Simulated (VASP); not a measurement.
# Sr16Cl31 (a cell with a defect) in VASP: single point with LDA

Aim: the single point of Sr16Cl31 (a cell with a defect) with LDA.

Program: VASP 6.6.1. These are calculated values, not measurements. Logs are shortened: lines on timing, memory, paths and dates and some standing lists are left out, and cuts for length are marked.

**1. The cell of the first run**

The cell holds a defect, 47 atoms: a = 11.781 Å, b = 11.781 Å, c = 11.781 Å, α = 109.47°, β = 109.47°, γ = 109.47°.

**2. Single point, LDA**

INCAR

```
SYSTEM = Sr16Cl31
PREC = Accurate ; ENCUT = 520
EDIFF = 1E-6 ; ISMEAR = -1
SIGMA = 0.01 ; LREAL = Auto
LASPH = .TRUE. ; NELM = 100
ALGO = Normal ; ISIF = 2
LWAVE = .FALSE. ; LCHARG = .TRUE.
GGA = CA ; LELF = .TRUE.
LVHAR = .TRUE. ; NELECT = 376.0
NBANDS = 218
```

KPOINTS

```
Automatic mesh
0
G
  1 1 1
  0 0 0
```

POSCAR

```
Sr16Cl31
1.0
   -6.8019177600      6.8019177600      6.8019177600
    6.8019177600     -6.8019177600      6.8019177600
    6.8019177600      6.8019177600     -6.8019177600
Sr Cl
16 31
Direct
    0.0036846716      0.0033507363      0.0039470109
    0.0036776970      0.2537114423      0.7536164905
   -0.0037324936      0.4996037829      0.5002045246
   -0.0036685222      0.7500329801      0.2498962188
    0.2539914158      0.0032908481      0.7535512180
    0.2495992787      0.2492492706      0.4958651368
    0.2344054236      0.4996854502      0.2499429598
    0.2495991344      0.7455991903     -0.0005053201
    0.5000051883     -0.0040067286      0.5002668381
    0.4999741964      0.2339338675      0.2498584549
    0.4999840856      0.4996531062     -0.0158305065
    0.4999849017      0.7500426488      0.7462540744
    0.7503815208     -0.0040413193      0.2498856238
    0.7460078268      0.2493348377     -0.0004642694
    0.7503370169      0.4996551689      0.7461855426
    0.7656545536      0.7653454800      0.5155706012
   -0.0000364709     -0.0003574571      0.2498984763
   -0.0039512504      0.2513169055      0.0015353066
   -0.0001116556      0.4996117629      0.7498691784
    0.0040413008      0.7552784038      0.5054966484
    0.2515735100     -0.0043978461      0.0013900055
    0.2514908052      0.2511126480      0.7458446146
    0.2444081621      0.4996465652      0.4983291276
    0.2443896792      0.7480617661      0.2498778396
    0.4999482226     -0.0003242848      0.7499546747
    0.5000329248      0.2441170954      0.4983941918
    0.5000601466      0.7482008428     -0.0056388560
    0.7556379524      0.0037238606      0.5054613405
    0.7484139399      0.2439543041      0.2498250839
    0.7484943845      0.4997044691     -0.0057463270
    0.7555378978      0.7551736988      0.7539108652
    0.0107872717      0.0105087307      0.7607925902
    0.0000166509      0.2496880947      0.4999531587
   -0.0108565922      0.4996983706      0.2499357412
    0.0000449089      0.7497338275     -0.0000752310
    0.2500269565     -0.0003604364      0.4998692131
    0.2647334342      0.2643543324      0.2499288904
    0.2647865376      0.4997151567      0.0146208258
    0.2499057619      0.7495218757      0.7498206052
    0.4999728491     -0.0112294324      0.2499111287
    0.5000671305      0.2644575205      0.0146547254
    0.4999110388      0.4996333764      0.7390229534
    0.5000395733      0.7350422356      0.4852728262
    0.7500585758     -0.0003049099     -0.0001517802
    0.7499751044      0.2496006093      0.7498817803
    0.7351842681      0.4996290950      0.4850137027
    0.7352244816      0.7348427539      0.2498660588
```

Potentials or basis: VASP PAW LDA potentials, release 64 (Sr_sv, Cl).

Run with:

```bash
> cat potpaw_LDA.64/Sr_sv/POTCAR potpaw_LDA.64/Cl/POTCAR > POTCAR
> mpirun -np 1 vasp_gam > vasp.out
```

OUTCAR:

```text
SYSTEM = Sr16Cl31
   PREC = Accurate
   ENCUT = 520
   EDIFF = 1E-6
   ISMEAR = -1
   LREAL = Auto
   LASPH = .TRUE.
   NELM = 100
   ISIF = 2
   GGA = CA
   NELECT = 376.0

 ion  position               nearest neighbor table
   1  0.004  0.003  0.004-  32 2.92  17 2.93  31 2.93  44 2.96  35 2.96  18 2.96  21 2.96  37 3.02
                            16 4.70   6 4.73  10 4.78   7 4.78  13 4.80   4 4.80   2 4.82   5 4.82
   2  0.004  0.254  0.754-  32 2.92  19 2.93  28 2.93  45 2.96  33 2.96  18 2.96  22 2.96  38 3.02
                            16 4.70   8 4.73  11 4.78   7 4.78  15 4.80   3 4.80   1 4.82   5 4.82
   3  0.996  0.500  0.500-  34 2.92  19 2.93  23 2.93  39 2.96  33 2.96  29 2.96  20 2.96  46 3.02
                             7 4.70  15 4.73  10 4.78  16 4.78   8 4.80   2 4.80  14 4.82   4 4.82
   4  0.996  0.750  0.250-  34 2.92  17 2.93  24 2.93  36 2.96  35 2.96  30 2.96  20 2.96  47 3.02
                             7 4.70  13 4.73  11 4.78  16 4.78   6 4.80   1 4.80  14 4.82   3 4.82
   5  0.254  0.003  0.754-  32 2.92  25 2.93  20 2.93  36 2.96  39 2.96  21 2.96  22 2.96  41 3.02
                            16 4.70  14 4.73  10 4.78  11 4.78  12 4.80   9 4.80   1 4.82   2 4.82
   6  0.250  0.249  0.496-  42 2.92  17 2.93  22 2.93  36 2.96  33 2.96  26 2.96  23 2.96  37 3.02
                            11 4.70   1 4.73   7 4.78  10 4.78   4 4.80  13 4.80  15 4.82  12 4.82
   7  0.234  0.500  0.250-  18 2.89  23 2.89  24 2.89  34 2.89  43 2.91  37 2.91  38 2.91   3 4.70
                            14 4.70   4 4.70   9 4.78  12 4.78   2 4.78   1 4.78   6 4.78   8 4.78
   8  0.250  0.746  0.999-  40 2.92  19 2.93  21 2.93  35 2.96  39 2.96  24 2.96  27 2.96  38 3.02
                            10 4.70   2 4.73  11 4.78   7 4.78  15 4.80   3 4.80   9 4.82  13 4.82
   9  0.500  0.996  0.500-  40 2.92  25 2.93  26 2.93  36 2.96  45 2.96  24 2.96  28 2.96  43 3.02
[... 44 lines left out ...]
  46  0.735  0.500  0.485-  10 2.91  16 2.91   3 3.02  15 3.02
  47  0.735  0.735  0.250-  11 2.91  16 2.91   4 3.02  13 3.02

  LATTYP: Found a body centered cubic cell.
 ALAT       =    13.6038355200

  Lattice vectors:

 A1 = (  -6.8019177600,   6.8019177600,   6.8019177600)
 A2 = (   6.8019177600,  -6.8019177600,   6.8019177600)
 A3 = (   6.8019177600,   6.8019177600,  -6.8019177600)

Analysis of symmetry for initial positions (statically):
=====================================================================
 Subroutine PRICEL returns:
 Original cell was already a primitive cell.

 Routine SETGRP: Setting up the symmetry group for a
 body centered cubic supercell.

 Subroutine GETGRP returns: Found  1 space group operations
 (whereof  1 operations were pure point group operations)
 out of a pool of 48 trial point group operations.

The static configuration has the point symmetry C_1 .

Analysis of symmetry for dynamics (positions and initial velocities):
=====================================================================
 Subroutine PRICEL returns:
 Original cell was already a primitive cell.

[... 189 lines left out ...]
   EFERMI_NEDOS =   21; number of points for ismear=-14 and -15
   IALGO  =     38    algorithm
   IMIX   =      4    mixing-type and parameters
     AMIX     =   0.40;   BMIX     =  1.00
     AMIX_MAG =   1.60;   BMIX_MAG =  1.00
  volume/ion in A,a.u.               =      26.78       180.74
  Fermi-wavevector in a.u.,A,eV,Ry     =   1.094341  2.068005 16.294100  1.197583
  Thomas-Fermi vector in A             =   2.230644
   LORBIT       =      0    0 simple, 1 ext, 2 COOP (PROOUT), +10 PAW based schemes
   GGA     = CA    functional components
   LHFCALC =     F    Hartree Fock is set to
   AEXX    =    0.0000 exact exchange contribution
   IVDW    =     0    specifies the selected vdW correction
   LEPSILON=     F    determine dielectric tensor
   LRPA    =     F    only Hartree local field effects (RPA)
 non-spin polarized calculation
  energy-cutoff  :      520.00
  volume of cell :     1258.79
 maximum number of plane-waves:     16907
 NGX is ok and might be reduce to    90
   NGX = 43   NGY = 43   NGZ = 43

 number of electron     376.0000006 magnetization

 Free energy of the ion-electron system (eV)
  ---------------------------------------------------
  ext. energy  EPLUGINS =         0.00000000
  ---------------------------------------------------
  free energy    TOTEN  =      -223.08359166 eV

  energy without entropy =     -223.08359166  energy(sigma->0) =     -223.08359166

 E-fermi :   0.6123     XC(G=0):  -9.0020

 val. band max:        0.3586923428   @ k =   0.0000   0.0000   0.0000
 cond. band min:       4.9169305347   @ k =   0.0000   0.0000   0.0000
 fundamental gap:      4.5582381919
 Fermi energy:         0.6122697592

 k-point     1 :       0.0000    0.0000    0.0000
  band No.  band energies     occupation
      1     -32.1810      2.00000
      2     -32.1799      2.00000
      3     -32.1794      2.00000
      4     -32.1793      2.00000
      5     -32.0531      2.00000
      6     -32.0494      2.00000
[... 192 lines left out ...]
    199       6.3271      0.00000
    200       6.3274      0.00000
 [bands above 200 left out]

------------------------ aborting loop because EDIFF is reached ----------------------------------------

  FORCE on cell =-STRESS in cart. coord.  units (eV):
  Direction    XX          YY          ZZ          XY          YZ          ZX
  --------------------------------------------------------------------------------------
  -------------------------------------------------------------------------------------
  Total       -5.8400103     -5.8431959     -5.8402707      0.0033450     -0.0030710      0.0018472
  in kB       -7.4331016     -7.4371563     -7.4334331      0.0042575     -0.0039088      0.0023511
  external PRESSURE =      -7.4345637 kB  Pullay stress =       0.0000000 kB

 VOLUME and BASIS-vectors are now :
 -----------------------------------------------------------------------------
  energy-cutoff  :      520.00
  volume of cell :     1258.79
      direct lattice vectors                 reciprocal lattice vectors
    -6.801917760  6.801917760  6.801917760     0.000000000  0.073508681  0.073508681
     6.801917760 -6.801917760  6.801917760     0.073508681  0.000000000  0.073508681
     6.801917760  6.801917760 -6.801917760     0.073508681  0.073508681  0.000000000

 POSITION                                       TOTAL-FORCE (eV/Angst)
 -----------------------------------------------------------------------------------
      0.02458      0.02912      0.02101        -0.014333     -0.014127     -0.038420
      6.82675      3.42533     -3.37530        -0.013951     -0.038370     -0.013572
      0.02408      6.78062      6.77244        -0.013671      0.038155      0.013807
      0.02447      3.37508     10.17885        -0.014071      0.013792      0.037537
      3.42035      6.83084     -3.37558        -0.037971     -0.012911     -0.013253
      3.37045      3.37521      0.02029         0.013973      0.013386     -0.036838
[... 39 lines left out ...]
      1.69680      4.90125      5.10008         0.000422     -0.133897     -0.000200
      1.69697      1.70216      8.29971         0.000076     -0.000155     -0.135466
 -----------------------------------------------------------------------------------
    total drift:                                0.005188     -0.001414      0.001968

  FREE ENERGIE OF THE ION-ELECTRON SYSTEM (eV)
  ---------------------------------------------------
  free  energy   TOTEN  =      -223.0835916600 eV

  energy  without entropy=     -223.0835916600  energy(sigma->0) =     -223.08359166
```

stdout:

```text
POSCAR found type information on POSCAR SrCl
 POSCAR found :  2 types and      47 ions
 scaLAPACK will be used
 LDA part: xc-table for (Slater(with rela. corr.)+CA(PZ))
 , standard interpolation
 POSCAR, INCAR and KPOINTS ok, starting setup
 FFT: planning ... GRIDC
 FFT: planning ... GRID_SOFT
 FFT: planning ... GRID
 WAVECAR not read
 entering main loop
 the old and the new charge density differ
 old charge density:   377.00000 new  376.00000
    0.650E+01
```

It took 10 min on 1 thread of Intel Xeon Platinum 8375C at 2.90GHz (Ice Lake), shared host; peak memory 0.88 GiB.

What came out:

* Free energy: -223.0836 eV
* Largest force: 0.296 eV/Å

Forces in eV/Å, atoms in the order of the input:
```
Sr  -0.014 -0.014 -0.038
Sr  -0.014 -0.038 -0.014
Sr  -0.014  0.038  0.014
Sr  -0.014  0.014  0.038
Sr  -0.038 -0.013 -0.013
Sr   0.014  0.013 -0.037
Sr   0.171 -0.171 -0.170
Sr   0.014 -0.037  0.014
Sr   0.038 -0.014  0.014
Sr  -0.171  0.171 -0.170
Sr  -0.170 -0.169  0.170
Sr   0.037  0.014 -0.014
Sr   0.015 -0.014  0.038
Sr  -0.037  0.013  0.012
Sr   0.014  0.037 -0.014
Sr   0.169  0.170  0.170
Cl   0.000  0.000  0.001
Cl   0.009  0.022  0.021
Cl   0.000  0.000  0.002
Cl   0.011 -0.022 -0.022
Cl   0.023  0.010  0.021
Cl   0.022  0.022  0.011
Cl  -0.022 -0.010  0.021
Cl  -0.021  0.021 -0.010
Cl   0.000  0.000  0.001
Cl  -0.011 -0.022  0.021
Cl  -0.011  0.021 -0.022
Cl  -0.021  0.010 -0.023
Cl   0.023 -0.022 -0.010
Cl   0.022 -0.010 -0.023
Cl  -0.021 -0.021  0.011
Cl  -0.025 -0.024 -0.023
Cl  -0.001  0.000  0.000
Cl  -0.026  0.024  0.025
Cl  -0.001  0.000 -0.001
Cl   0.001  0.000  0.000
Cl  -0.001 -0.001  0.136
Cl   0.000  0.136 -0.001
Cl   0.001  0.000  0.001
Cl   0.025 -0.025  0.025
Cl   0.136  0.000 -0.001
Cl   0.024  0.025 -0.024
Cl  -0.137 -0.001  0.000
Cl   0.000  0.000 -0.001
Cl   0.000  0.000  0.000
Cl   0.000 -0.134  0.000
Cl   0.000  0.000 -0.135
```

Caveat: the k points lie up to 0.65 Å⁻¹ apart; the cell carries a net charge on a neutralising background, which shifts energy and pressure; the cell is charged against a uniform background, so pressure and absolute levels hang on convention.
